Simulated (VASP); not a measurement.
# ZnPt3 (Pm-3m) in VASP: relaxation of the atoms with r2SCAN

Aim: the relaxation of the atoms of ZnPt3 with r2SCAN.

Program: VASP 6.6.1. These are calculated values, not measurements. Logs are shortened: lines on timing, memory, paths and dates and some standing lists are left out, and cuts for length are marked.

### Step 1. The cell of the first run

The structure is cubic, space group Pm-3m (No. 221). Conventional cell: a = 3.870 Å, b = 3.870 Å, c = 3.870 Å, α = 90.00°, β = 90.00°, γ = 90.00°. Within 3.6 Å of Zn (site symmetry m-3m) lie 12 Pt at 2.74 Å. Within 3.6 Å of Pt (site symmetry 4/mmm) lie 4 Zn at 2.74 Å and 8 Pt at 2.74 Å.

### Step 2. Relaxation of the atoms, r2SCAN

Input file POSCAR:

```
ZnPt3
1.0
    3.8697726900      0.0000000000      0.0000000000
    0.0000000000      3.8697726900      0.0000000000
    0.0000000000      0.0000000000      3.8697726900
Zn Pt
1 3
Direct
    0.0000000000      0.0000000000      0.0000000000
    0.0000000000      0.5000000000      0.5000000000
    0.5000000000      0.0000000000      0.5000000000
    0.5000000000      0.5000000000      0.0000000000
```

Input file INCAR.step1:

```
  PREC = Accurate
  ENCUT = 520
  ISMEAR = -1
  SIGMA = 0.1
  LREAL = F
  LASPH = T
  NELM = 100
  GGA = PE
  ALGO = Normal
  EDIFF = 1E-4
  LWAVE = T
  LCHARG = F
```

Input file INCAR.step2:

```
  PREC = Accurate
  ENCUT = 520
  EDIFF = 1E-7
  ISMEAR = -1
  SIGMA = 0.1
  LREAL = F
  LASPH = T
  NELM = 100
  ALGO = Normal
  ISIF = 2
  LWAVE = F
  LCHARG = F
  METAGGA = R2SCAN
  LMIXTAU = T
  IBRION = 2
  NSW = 50
  EDIFFG = -0.01
  ISTART = 1
```

Input file KPOINTS:

```
Automatic mesh
0
Gamma
  9 9 9
```

Potentials or basis: VASP PAW PBE potentials, release 64 (Zn, Pt).

Command:

```sh
cat potpaw_PBE.64/Zn/POTCAR potpaw_PBE.64/Pt/POTCAR > POTCAR
cp INCAR.step1 INCAR
mpirun -np 1 vasp_std > vasp.out
cp INCAR.step2 INCAR
mpirun -np 1 vasp_std > vasp.out
```

OUTCAR:

```text
PREC = Accurate
   ENCUT = 520
   EDIFF = 1E-7
   ISMEAR = -1
   LREAL = F
   LASPH = T
   NELM = 100
   ISIF = 2
   METAGGA = R2SCAN
   IBRION = 2
   NSW = 50
   EDIFFG = -0.01
   ISTART = 1

 ion  position               nearest neighbor table
   1  0.000  0.000  0.000-   2 2.74   3 2.74   4 2.74   2 2.74   3 2.74   2 2.74   4 2.74   2 2.74
                             3 2.74   4 2.74   3 2.74   4 2.74
   2  0.000  0.500  0.500-   1 2.74   3 2.74   4 2.74   1 2.74   4 2.74   1 2.74   3 2.74   1 2.74
                             3 2.74   4 2.74   4 2.74   3 2.74
   3  0.500  0.000  0.500-   1 2.74   2 2.74   4 2.74   1 2.74   4 2.74   2 2.74   4 2.74   4 2.74
                             1 2.74   2 2.74   1 2.74   2 2.74
   4  0.500  0.500  0.000-   1 2.74   2 2.74   3 2.74   2 2.74   3 2.74   1 2.74   3 2.74   3 2.74
                             1 2.74   2 2.74   2 2.74   1 2.74

  LATTYP: Found a simple cubic cell.
 ALAT       =     3.8697726900

  Lattice vectors:

 A1 = (   3.8697726900,   0.0000000000,   0.0000000000)
 A2 = (   0.0000000000,   3.8697726900,   0.0000000000)
 A3 = (   0.0000000000,   0.0000000000,   3.8697726900)

Analysis of symmetry for initial positions (statically):
=====================================================================
 Subroutine PRICEL returns:
 Original cell was already a primitive cell.

 Routine SETGRP: Setting up the symmetry group for a
 simple cubic supercell.

 Subroutine GETGRP returns: Found 48 space group operations
 (whereof 48 operations were pure point group operations)
 out of a pool of 48 trial point group operations.

The static configuration has the point symmetry O_h .

Analysis of symmetry for dynamics (positions and initial velocities):
=====================================================================
 Subroutine PRICEL returns:
 Original cell was already a primitive cell.

 Routine SETGRP: Setting up the symmetry group for a
 simple cubic supercell.

 Subroutine GETGRP returns: Found 48 space group operations
 (whereof 48 operations were pure point group operations)
 out of a pool of 48 trial point group operations.

The dynamic configuration has the point symmetry O_h .

 Subroutine INISYM returns: Found 48 space group operations
 (whereof 48 operations are pure point group operations),
 and found     1 'primitive' translations

[... 96 lines left out ...]
   ENCUT  =  520.0 eV  38.22 Ry    6.18 a.u.   7.20  7.20  7.20*2*pi/ulx,y,z
   NELM   =    100;   NELMIN=  2; NELMDL=  0     # of ELM steps
   EDIFF  = 0.1E-06   stopping-criterion for ELM
   LREAL  =      F    real-space projection
   EDIFFG = -.1E-01   stopping-criterion for IOM
   NSW    =     50    number of steps for IOM
   IBRION =      2    ionic relax: 0-MD 1-quasi-New 2-CG
   NFREE  =      1    steps in history (QN), initial steepest desc. (CG)
   ISIF   =      2    stress and relaxation
   ISYM   =      2    0-nonsym 1-usesym 2-fastsym
   POTIM  = 0.5000    time-step for ionic-motion
   TEBEG  =    0.0;   TEEND  =   0.0 temperature during run
   PSTRESS=    0.0 pullay stress
   NELECT =      42.0000    total number of electrons
   NUPDOWN=      -1.0000    fix difference up-down
   EMIN   =  10.00;   EMAX   =-10.00  energy-range for DOS
   EFERMI =   0.00;   METHOD = LEGACY
   ISMEAR =    -1;   SIGMA  =   0.10  broadening in eV -4-tet -1-fermi 0-gaus
   EFERMI_NEDOS =   21; number of points for ismear=-14 and -15
   IALGO  =     38    algorithm
   IMIX   =      4    mixing-type and parameters
     AMIX     =   0.40;   BMIX     =  1.00
     AMIX_MAG =   1.60;   BMIX_MAG =  1.00
  volume/ion in A,a.u.               =      14.49        97.77
  Fermi-wavevector in a.u.,A,eV,Ry     =   1.470525  2.778890 29.421842  2.162444
  Thomas-Fermi vector in A             =   2.585771
   LORBIT       =      0    0 simple, 1 ext, 2 COOP (PROOUT), +10 PAW based schemes
   METAGGA = R2SCAN    functional components
   LHFCALC =     F    Hartree Fock is set to
   AEXX    =    0.0000 exact exchange contribution
   IVDW    =     0    specifies the selected vdW correction
   LEPSILON=     F    determine dielectric tensor
   LRPA    =     F    only Hartree local field effects (RPA)
 conjugate gradient relaxation of ions
 non-spin polarized calculation
  energy-cutoff  :      520.00
  volume of cell :       57.95
 maximum number of plane-waves:      1584
 NGX is ok and might be reduce to    30
   NGX = 15   NGY = 15   NGZ = 15

 number of electron      41.9999957 magnetization

 Free energy of the ion-electron system (eV)
  ---------------------------------------------------
  ext. energy  EPLUGINS =         0.00000000
  ---------------------------------------------------
  free energy    TOTEN  =      -164.88047087 eV

  energy without entropy =     -164.77530510  energy(sigma->0) =     -164.82788798

 E-fermi :   9.3153     XC(G=0): -14.4081

 val. band max:        9.3102333221   @ k =   0.1111   0.1111   0.0000
 cond. band min:       9.3258331551   @ k =   0.4444   0.3333   0.2222
 fundamental gap:      0.0155998330
 Fermi energy:         9.3153114577

 k-point     1 :       0.0000    0.0000    0.0000
  band No.  band energies     occupation
      1      -1.3377      2.00000
      2       1.4640      2.00000
      3       1.4640      2.00000
      4       1.6976      2.00000
      5       1.6976      2.00000
      6       1.6976      2.00000
[... 661 lines left out ...]
     24      12.5225      0.00000
     25      15.8835      0.00000

 [... further k-points ...]

------------------------ aborting loop because EDIFF is reached ----------------------------------------

  FORCE on cell =-STRESS in cart. coord.  units (eV):
  Direction    XX          YY          ZZ          XY          YZ          ZX
  --------------------------------------------------------------------------------------
  -------------------------------------------------------------------------------------
  Total        2.1287358      2.1287358      2.1287358      0.0000000      0.0000000     -0.0000000
  in kB       58.8539985     58.8539985     58.8539985      0.0000000      0.0000000     -0.0000000
  external PRESSURE =      58.8539985 kB  Pullay stress =       0.0000000 kB

 VOLUME and BASIS-vectors are now :
 -----------------------------------------------------------------------------
  energy-cutoff  :      520.00
  volume of cell :       57.95
      direct lattice vectors                 reciprocal lattice vectors
     3.869772690  0.000000000  0.000000000     0.258413111  0.000000000  0.000000000
     0.000000000  3.869772690  0.000000000     0.000000000  0.258413111  0.000000000
     0.000000000  0.000000000  3.869772690     0.000000000  0.000000000  0.258413111

 POSITION                                       TOTAL-FORCE (eV/Angst)
 -----------------------------------------------------------------------------------
      0.00000      0.00000      0.00000         0.000000      0.000000      0.000000
      0.00000      1.93489      1.93489         0.000000      0.000000      0.000000
      1.93489      0.00000      1.93489         0.000000      0.000000      0.000000
      1.93489      1.93489      0.00000         0.000000      0.000000      0.000000
 -----------------------------------------------------------------------------------
    total drift:                                0.000000      0.000000     -0.000000

  FREE ENERGIE OF THE ION-ELECTRON SYSTEM (eV)
  ---------------------------------------------------
  free  energy   TOTEN  =      -164.8804708660 eV

  energy  without entropy=     -164.7753051032  energy(sigma->0) =     -164.82788798

 reached required accuracy - stopping structural energy minimisation
```

OUTCAR.step1:

```text
PREC = Accurate
   ENCUT = 520
   ISMEAR = -1
   LREAL = F
   LASPH = T
[... 903 lines left out ...]
      0.00000      0.00000      0.00000         0.000000      0.000000      0.000000
      0.00000      1.93489      1.93489         0.000000      0.000000      0.000000
      1.93489      0.00000      1.93489         0.000000      0.000000      0.000000
      1.93489      1.93489      0.00000         0.000000      0.000000      0.000000
 -----------------------------------------------------------------------------------
    total drift:                                0.000000      0.000000     -0.000000

  FREE ENERGIE OF THE ION-ELECTRON SYSTEM (eV)
  ---------------------------------------------------
  free  energy   TOTEN  =       -20.6400099000 eV

  energy  without entropy=      -20.5321087565  energy(sigma->0) =      -20.58605933
```

OSZICAR.step1:

```text
N       E                     dE             d eps       ncg     rms          rms(c)
DAV:   1     0.325037107392E+03    0.32504E+03   -0.21490E+04  1750   0.203E+03
DAV:   2    -0.315383295695E+00   -0.32535E+03   -0.31738E+03  1945   0.431E+02
DAV:   3    -0.213860446530E+02   -0.21071E+02   -0.20373E+02  1947   0.105E+02
DAV:   4    -0.218217828168E+02   -0.43574E+00   -0.43379E+00  1969   0.147E+01
DAV:   5    -0.218280065820E+02   -0.62238E-02   -0.62196E-02  1929   0.183E+00    0.207E+01
DAV:   6    -0.207727261338E+02    0.10553E+01   -0.29802E+00  1883   0.149E+01    0.109E+01
DAV:   7    -0.206541960882E+02    0.11853E+00   -0.20935E-01  2257   0.116E+01    0.438E+00
DAV:   8    -0.206410022183E+02    0.13194E-01   -0.78326E-02  2072   0.378E+00    0.396E-01
DAV:   9    -0.206400890011E+02    0.91322E-03   -0.42098E-03  2383   0.117E+00    0.133E-01
DAV:  10    -0.206400099000E+02    0.79101E-04   -0.86767E-04  1993   0.292E-01
   1 F= -.20640010E+02 E0= -.20586059E+02  d E =-.107901E+00
```

It took 4.7 min on 1 thread of Oxide Virtual Turin-like, shared host; peak memory 0.17 GiB.

What came out:

| Item | Value |
| --- | --- |
| Free energy | -164.8805 eV |
| Pressure after relaxing | 5.9 GPa |
| Band gap on the k mesh | zero (bands 21 and 22 overlap by 1.10 eV) |

Final structure:
```xyz
4
Lattice="3.8698 0.0000 0.0000 0.0000 3.8698 0.0000 0.0000 0.0000 3.8698" Properties=species:S:1:pos:R:3 pbc="T T T"
Zn    0.0000    0.0000    0.0000
Pt    0.0000    1.9349    1.9349
Pt    1.9349    0.0000    1.9349
Pt    1.9349    1.9349    0.0000
```

Caveat: the relaxation stopped at its first step, so nothing moved; the PAW data sets were made with another functional, which shifts forces and pressure a little; spin-orbit coupling is left out, which moves the levels of the heavy elements.
